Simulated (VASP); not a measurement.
# ZrO2: O into a neighbouring O vacancy, part 4 of 7

How hard is this move in ZrO2: O into a neighbouring O vacancy? Both ends are relaxed first, then a band of images between them. The start is a cell from a database of measured crystal structures.

VASP 6.6.1; PBEsol; plane waves and PAW (Zr_sv, O).

So far. Step 2 (Relax the host): The run ended after 8 ionic steps, 0.014 eV below its first step, once forces and stress met EDIFFG = -0.03. Step 3 (Relax the start): The run ended after 26 ionic steps, 2.716 eV below its first step, once the forces on the free atoms met EDIFFG = -0.05.

### Step 4. Relax the end

The end state is relaxed in the same way, so that both ends share their errors.

This cell carries charge +2, set by NELECT and balanced by a uniform background.

Contents of INCAR:

```
SYSTEM = Zr16O31
PREC = Normal
ENCUT = 400
EDIFF = 1E-05
NELM = 120
ISMEAR = 0
SIGMA = 0.05
LREAL = Auto
ALGO = Fast
GGA = PS
NELECT = 376
NBANDS = 222
LASPH = .TRUE.
LORBIT = 11
LWAVE = .FALSE.
LCHARG = .FALSE.
KPAR = 6
IBRION = 2
NSW = 60
ISIF = 2
EDIFFG = -0.05
POTIM = 0.4
MAXMIX = 40
ISYM = 0
```

Contents of POSCAR:

```
Zr16O31
1.0
   -6.0006210792      5.2086720887      5.2580410950
    4.2683271920     -5.2086720887      5.2174029244
    6.0006210792      5.2086720887     -5.2580410950
Zr O
16 31
Direct
    0.5830416349      0.4961575709      0.3695893592
    0.0819949682      0.9939179744      0.3669846578
    0.0815663127      0.4916707937      0.8678665246
    0.5800908296      0.9926998673      0.8670195522
    0.8757942458      0.7584441914      0.8378279862
    0.3696561055      0.2494994266      0.8371356098
    0.3747168356      0.7560410809      0.3414559929
    0.8752192702      0.2569045254      0.3392518372
    0.4209558256      0.5083379960      0.6382783400
    0.9163794448      0.0052516634      0.6317108526
    0.9170398252      0.5071737230      0.1333409611
    0.4172464201      0.0020203610      0.1312818716
    0.1302903221      0.2440734820      0.1595543277
    0.6250902156      0.7423106040      0.1611615627
    0.6260931685      0.2465017615      0.6671109289
    0.1237488844      0.7384307727      0.6583382295
    0.0080645723      0.9595648221      0.1177283214
    0.0014835121      0.4584724602      0.6145690808
    0.5090411954      0.9537077737      0.6169181028
    0.6628413103      0.7986584410      0.7997181093
    0.1600721965      0.2982876534      0.8021177938
    0.1589205840      0.7893599141      0.2983396193
    0.6589766479      0.2964949660      0.3017877026
    0.4917014595      0.5439498655      0.8817711430
    0.9909013202      0.0397867869      0.8803822190
    0.9923600087      0.5419010299      0.3807558123
    0.4942748068      0.0452957158      0.3819046781
    0.3370762603      0.2043803204      0.1987885680
    0.8371705815      0.7066251558      0.1966084461
    0.8378568432      0.2050637581      0.6963522208
    0.3339882156      0.7027760162      0.6992606681
    0.8586872722      0.7116757527      0.5967965032
    0.3573923288      0.2129991384      0.5957261254
    0.3609292770      0.7146462496      0.0958430546
    0.8631998353      0.2095193800      0.0960894195
    0.3824258922      0.5321889874      0.3949506584
    0.8811635960      0.0364956392      0.3968393954
    0.8817923727      0.5379897604      0.8961417909
    0.3804012036      0.0352461106      0.8943168894
    0.1370316510      0.2849383574      0.4042157350
    0.5012575274      0.4554078461      0.1153818876
    0.6365566315      0.2861332833      0.9015391597
    0.1390932817      0.7838436093      0.9053899001
    0.6140125376      0.4572948377      0.6017502706
    0.1153605042      0.9684420926      0.6075875801
    0.1146032023      0.4617182657      0.1041507551
    0.6188600681      0.9642284791      0.1058414843
```

Contents of KPOINTS:

```
Automatic mesh
0
Gamma
2 2 2
0 0 0
```

The projector-augmented-wave data sets are Zr_sv and O (PBE family, release 64).

Run with:

```bash
$ mpirun -np 6 vasp_std
```

The log of the run:

```text
[banner, memory and clock lines left out]
running    6 mpi-ranks, on    1 nodes
 distrk:  each k-point on    1 cores,    6 groups
 distr:  one band on    1 cores,    1 groups

 POSCAR found type information on POSCAR ZrO
 POSCAR found :  2 types and      47 ions
 [... a notice as in an earlier step ...]

 [... a notice as in an earlier step ...]

 LDA part: xc-table for (Slater+PW92), standard interpolation
 POSCAR, INCAR and KPOINTS ok, starting setup
 FFT: planning ... GRIDC
 FFT: planning ... GRID_SOFT
 FFT: planning ... GRID
 WAVECAR not read
 entering main loop
       N       E                     dE             d eps       ncg     rms          rms(c)
DAV:   1     0.340957572869E+04    0.34096E+04   -0.18243E+05  3552   0.142E+03
DAV:   2    -0.231309447141E+03   -0.36409E+04   -0.35314E+04  4264   0.448E+02
DAV:   3    -0.541647588390E+03   -0.31034E+03   -0.30872E+03  4400   0.125E+02
DAV:   4    -0.568108622600E+03   -0.26461E+02   -0.26438E+02  6008   0.289E+01
DAV:   5    -0.570467093458E+03   -0.23585E+01   -0.23583E+01  4760   0.551E+00BRMIX: very serious problems
 the old and the new charge density differ
 old charge density:   378.00000 new  376.00000
BRMIX: very serious problems
 the old and the new charge density differ
 old charge density:   378.00000 new  376.00000
BRMIX: very serious problems
 the old and the new charge density differ
 old charge density:   378.00000 new  376.00000
BRMIX: very serious problems
 the old and the new charge density differ
 old charge density:   378.00000 new  376.00000
BRMIX: very serious problems
 the old and the new charge density differ
 old charge density:   378.00000 new  376.00000
BRMIX: very serious problems
 the old and the new charge density differ
 old charge density:   378.00000 new  376.00000
    0.105E+02
RMM:   6    -0.480041443745E+03    0.90426E+02   -0.40253E+02  3592   0.350E+01    0.487E+01
RMM:   7    -0.485685941914E+03   -0.56445E+01   -0.99536E+01  5400   0.128E+01    0.194E+01
RMM:   8    -0.485657535498E+03    0.28406E-01   -0.38510E+01  3928   0.114E+01    0.128E+01
RMM:   9    -0.483727088184E+03    0.19304E+01   -0.35070E+00  4455   0.487E+00    0.375E+00
RMM:  10    -0.483789752092E+03   -0.62664E-01   -0.56618E+00  5114   0.383E+00    0.261E+00
RMM:  11    -0.483786699793E+03    0.30523E-02   -0.16429E+00  5352   0.229E+00    0.863E-01
RMM:  12    -0.483868515865E+03   -0.81816E-01   -0.90634E-01  6326   0.142E+00    0.966E-01
RMM:  13    -0.483881190710E+03   -0.12675E-01   -0.33832E-01  6426   0.898E-01    0.419E-01
RMM:  14    -0.483895279733E+03   -0.14089E-01   -0.17522E-01  6415   0.580E-01    0.291E-01
RMM:  15    -0.483899945967E+03   -0.46662E-02   -0.63755E-02  6340   0.357E-01    0.113E-01
RMM:  16    -0.483902145718E+03   -0.21998E-02   -0.22474E-02  6432   0.231E-01    0.105E-01
RMM:  17    -0.483903134746E+03   -0.98903E-03   -0.11518E-02  6336   0.153E-01    0.437E-02
RMM:  18    -0.483903651579E+03   -0.51683E-03   -0.54891E-03  6304   0.103E-01    0.315E-02
RMM:  19    -0.483903857552E+03   -0.20597E-03   -0.18432E-03  6370   0.701E-02    0.497E-02
RMM:  20    -0.483903938529E+03   -0.80976E-04   -0.10361E-03  6205   0.639E-02    0.740E-02
WARNING in EDDRMM: call to ZHEGV failed, returncode =   8  4     31
RMM:  21    -0.483903993262E+03   -0.54733E-04   -0.54575E-04  5595   0.339E-02    0.847E-02
RMM:  22    -0.483904011617E+03   -0.18355E-04   -0.19549E-04  5648   0.251E-02    0.106E-01
RMM:  23    -0.483904021050E+03   -0.94331E-05   -0.97694E-05  4197   0.160E-02
   1 F= -.48390402E+03 E0= -.48390402E+03  d E =-.483904E+03
 curvature:   0.00 expect dE= 0.000E+00 dE for cont linesearch  0.000E+00
 trial: gam= 0.00000 g(F)=  0.457E+01 g(S)=  0.000E+00 ort = 0.000E+00 (trialstep = 0.100E+01)
 search vector abs. value=  0.457E+01
 bond charge predicted
       N       E                     dE             d eps       ncg     rms          rms(c)
DAV:   1    -0.483049907835E+03    0.85410E+00   -0.83428E+02  3716   0.767E+01    0.138E+01
RMM:   2    -0.487910769690E+03   -0.48609E+01   -0.51042E+01  3776   0.216E+01    0.510E+01
RMM:   3    -0.485914670083E+03    0.19961E+01   -0.15196E+01  3933   0.108E+01    0.133E+01
RMM:   4    -0.486705640106E+03   -0.79097E+00   -0.49031E+00  5159   0.540E+00    0.292E+01
RMM:   5    -0.486284270020E+03    0.42137E+00   -0.82622E+00  4195   0.871E+00    0.107E+01
RMM:   6    -0.486555906480E+03   -0.27164E+00   -0.16166E+00  5560   0.292E+00    0.119E+01
RMM:   7    -0.486447211547E+03    0.10869E+00   -0.60566E-01  4897   0.213E+00    0.149E+01
RMM:   8    -0.486568879974E+03   -0.12167E+00   -0.33775E-01  5377   0.146E+00    0.169E+01
RMM:   9    -0.486612056413E+03   -0.43176E-01   -0.57252E-02  5858   0.493E-01    0.167E+01
RMM:  10    -0.486560843023E+03    0.51213E-01   -0.19368E-01  5699   0.114E+00    0.185E+01
RMM:  11    -0.486523055285E+03    0.37788E-01   -0.12405E-01  5497   0.760E-01    0.191E+01
RMM:  12    -0.486506883605E+03    0.16172E-01   -0.61017E-01  6062   0.176E+00    0.212E+01
RMM:  13    -0.486760339723E+03   -0.25346E+00   -0.33020E-01  5841   0.121E+00    0.235E+01
RMM:  14    -0.486676592206E+03    0.83748E-01   -0.65749E-02  5567   0.451E-01    0.231E+01
RMM:  15    -0.486529443412E+03    0.14715E+00   -0.43560E-02  5611   0.542E-01    0.217E+01
RMM:  16    -0.486435459924E+03    0.93983E-01   -0.36934E-02  5627   0.503E-01    0.207E+01
RMM:  17    -0.486306898186E+03    0.12856E+00   -0.57068E-02  5534   0.574E-01    0.194E+01
RMM:  18    -0.486174847498E+03    0.13205E+00   -0.69983E-02  5710   0.644E-01    0.179E+01
RMM:  19    -0.485953962726E+03    0.22088E+00   -0.29075E-01  6540   0.134E+00    0.144E+01
RMM:  20    -0.485878751157E+03    0.75212E-01   -0.14009E-01  6432   0.794E-01    0.125E+01
RMM:  21    -0.485772235247E+03    0.10652E+00   -0.21273E-01  6547   0.111E+00    0.954E+00
RMM:  22    -0.485724571117E+03    0.47664E-01   -0.13233E-01  6451   0.792E-01    0.750E+00
RMM:  23    -0.485714693880E+03    0.98772E-02   -0.43922E-02  6381   0.373E-01    0.654E+00
RMM:  24    -0.485707605988E+03    0.70879E-02   -0.18854E-02  6359   0.300E-01    0.579E+00
RMM:  25    -0.485685514977E+03    0.22091E-01   -0.10467E-01  6544   0.885E-01    0.331E+00
RMM:  26    -0.485679644717E+03    0.58703E-02   -0.61569E-02  6463   0.587E-01    0.174E+00
RMM:  27    -0.485679789967E+03   -0.14525E-03   -0.20760E-02  6406   0.276E-01    0.116E+00
RMM:  28    -0.485679384548E+03    0.40542E-03   -0.12685E-02  6405   0.227E-01    0.671E-01
RMM:  29    -0.485679356057E+03    0.28492E-04   -0.10166E-02  6408   0.210E-01    0.128E-01
RMM:  30    -0.485679802587E+03   -0.44653E-03   -0.48144E-03  6408   0.108E-01    0.331E-02
RMM:  31    -0.485679996926E+03   -0.19434E-03   -0.17080E-03  6147   0.669E-02    0.253E-02
WARNING in EDDRMM: call to ZHEGV failed, returncode =   8  4     69
RMM:  32    -0.485680089933E+03   -0.93007E-04   -0.75201E-04  5969   0.435E-02    0.338E-02
RMM:  33    -0.485680139096E+03   -0.49163E-04   -0.38163E-04  5291   0.327E-02    0.395E-02
WARNING in EDDRMM: call to ZHEGV failed, returncode =   6  3     89
RMM:  34    -0.485680175474E+03   -0.36378E-04   -0.21952E-04  5017   0.257E-02    0.585E-02
WARNING in EDDRMM: call to ZHEGV failed, returncode =   8  4     69
RMM:  35    -0.485680188591E+03   -0.13117E-04   -0.11189E-04  3577   0.184E-02    0.572E-02
RMM:  36    -0.485680193894E+03   -0.53028E-05   -0.79616E-05  4338   0.156E-02
   2 F= -.48568019E+03 E0= -.48568019E+03  d E =-.177617E+01
[...]
WARNING in EDDRMM: call to ZHEGV failed, returncode =   6  3     86
[...]
WARNING in EDDRMM: call to ZHEGV failed, returncode =   6  3    173
WARNING in EDDRMM: call to ZHEGV failed, returncode =   6  3    148
[...]
WARNING in EDDRMM: call to ZHEGV failed, returncode =   8  4    103
[...]
WARNING in EDDRMM: call to ZHEGV failed, returncode =   8  4     49
[... from here on, the cycles between the ionic steps are left out ...]
   3 F= -.48583007E+03 E0= -.48583007E+03  d E =-.192605E+01
[...]
WARNING in EDDRMM: call to ZHEGV failed, returncode =   6  3     86
WARNING in EDDRMM: call to ZHEGV failed, returncode =   6  3    128
   4 F= -.48641195E+03 E0= -.48641195E+03  d E =-.581879E+00
[...]
WARNING in EDDRMM: call to ZHEGV failed, returncode =   6  3     88
   5 F= -.48646593E+03 E0= -.48646593E+03  d E =-.635855E+00
   6 F= -.48662869E+03 E0= -.48662869E+03  d E =-.162760E+00
   7 F= -.48662875E+03 E0= -.48662875E+03  d E =-.162828E+00
   8 F= -.48669787E+03 E0= -.48669787E+03  d E =-.691122E-01
[...]
WARNING in EDDRMM: call to ZHEGV failed, returncode =   8  4    125
[...]
WARNING in EDDRMM: call to ZHEGV failed, returncode =   8  4     61
[...]
WARNING in EDDRMM: call to ZHEGV failed, returncode =   6  3     61
   9 F= -.48670175E+03 E0= -.48670175E+03  d E =-.729928E-01
[...]
WARNING in EDDRMM: call to ZHEGV failed, returncode =   8  4    118
[...]
WARNING in EDDRMM: call to ZHEGV failed, returncode =   6  3     67
  10 F= -.48672852E+03 E0= -.48672852E+03  d E =-.267686E-01
[...]
WARNING in EDDRMM: call to ZHEGV failed, returncode =   8  4     68
[...]
WARNING in EDDRMM: call to ZHEGV failed, returncode =   8  4     81
  11 F= -.48672991E+03 E0= -.48672991E+03  d E =-.281637E-01
[...]
WARNING in EDDRMM: call to ZHEGV failed, returncode =   6  3     70
WARNING in EDDRMM: call to ZHEGV failed, returncode =   6  3     73
[...]
WARNING in EDDRMM: call to ZHEGV failed, returncode =   8  4    168
[...]
WARNING in EDDRMM: call to ZHEGV failed, returncode =   8  4     71
WARNING in EDDRMM: call to ZHEGV failed, returncode =   6  3     84
[...]
WARNING in EDDRMM: call to ZHEGV failed, returncode =   8  4     68
  12 F= -.48674458E+03 E0= -.48674458E+03  d E =-.146686E-01
[...]
WARNING in EDDRMM: call to ZHEGV failed, returncode =   6  3    105
  13 F= -.48674495E+03 E0= -.48674495E+03  d E =-.150400E-01
[...]
WARNING in EDDRMM: call to ZHEGV failed, returncode =   6  3     83
[...]
WARNING in EDDRMM: call to ZHEGV failed, returncode =   6  3    142
WARNING in EDDRMM: call to ZHEGV failed, returncode =   6  3    184
  14 F= -.48675290E+03 E0= -.48675290E+03  d E =-.795198E-02
  15 F= -.48675291E+03 E0= -.48675291E+03  d E =-.796412E-02
[...]
WARNING in EDDRMM: call to ZHEGV failed, returncode =   6  3     99
[...]
WARNING in EDDRMM: call to ZHEGV failed, returncode =   6  3    110
  16 F= -.48675757E+03 E0= -.48675757E+03  d E =-.465397E-02
[...]
WARNING in EDDRMM: call to ZHEGV failed, returncode =   6  3    136
  17 F= -.48675765E+03 E0= -.48675765E+03  d E =-.473077E-02
  18 F= -.48675981E+03 E0= -.48675981E+03  d E =-.216976E-02
  19 F= -.48675984E+03 E0= -.48675984E+03  d E =-.219963E-02
 curvature:  -1.42 expect dE=-0.254E-02 dE for cont linesearch -0.138E-05
 trial: gam= 0.61853 g(F)=  0.180E-02 g(S)=  0.000E+00 ort =-0.764E-04 (trialstep = 0.129E+01)
 search vector abs. value=  0.400E-02
 bond charge predicted
       N       E                     dE             d eps       ncg     rms          rms(c)
DAV:   1    -0.486759259436E+03    0.58403E-03   -0.13878E+00  3588   0.305E+00    0.195E-01
RMM:   2    -0.486761197518E+03   -0.19381E-02   -0.21029E-02  3635   0.378E-01    0.149E-01
RMM:   3    -0.486761261420E+03   -0.63902E-04   -0.37380E-03  5272   0.119E-01    0.132E-01
RMM:   4    -0.486761157658E+03    0.10376E-03   -0.87193E-04  5481   0.544E-02    0.930E-02
WARNING in EDDRMM: call to ZHEGV failed, returncode =   6  3    118
WARNING in EDDRMM: call to ZHEGV failed, returncode =   8  4    125
WARNING in EDDRMM: call to ZHEGV failed, returncode =   6  3    174
RMM:   5    -0.486761147713E+03    0.99445E-05   -0.27297E-04  4796   0.259E-02    0.810E-02
WARNING in EDDRMM: call to ZHEGV failed, returncode =   8  4    129
WARNING in EDDRMM: call to ZHEGV failed, returncode =   6  3    186
WARNING in EDDRMM: call to ZHEGV failed, returncode =   8  4    129
RMM:   6    -0.486761138080E+03    0.96338E-05   -0.14903E-04  4138   0.179E-02    0.609E-02
WARNING in EDDRMM: call to ZHEGV failed, returncode =   6  3    135
WARNING in EDDRMM: call to ZHEGV failed, returncode =   6  3    179
RMM:   7    -0.486761133427E+03    0.46528E-05   -0.10585E-04  4212   0.154E-02    0.330E-02
RMM:   8    -0.486761134714E+03   -0.12876E-05   -0.58846E-05  3241   0.108E-02
  20 F= -.48676113E+03 E0= -.48676113E+03  d E =-.128993E-02
 trial-energy change:   -0.001290  1 .order   -0.001275   -0.002254   -0.000295
 step:   1.4840(harm=  1.4840)  dis= 0.00393  next Energy=  -486.761142 (dE=-0.130E-02)
 reached required accuracy - stopping structural energy minimisation
```

Run time: 23 min. Hardware: 6 MPI ranks of Intel Xeon 6975P-C (Granite Rapids), shared host; peak memory 4 GiB.

[end of part 4 of 7]

[Lines on the potential files, build, host, timing and source positions are cut from VASP's logs without a mark.]

[Logs are printed without paths, hosts, clocks, repeated set-up lines and the standing remarks that a program may print on its own settings, such as how far it seeks lower states.]

[Hosts, paths, dates, database ids (printed as entryN), source tags and the programs' standing remarks are cut or masked in the printed files.]

[Runs that stopped without an error message from VASP are left out.]
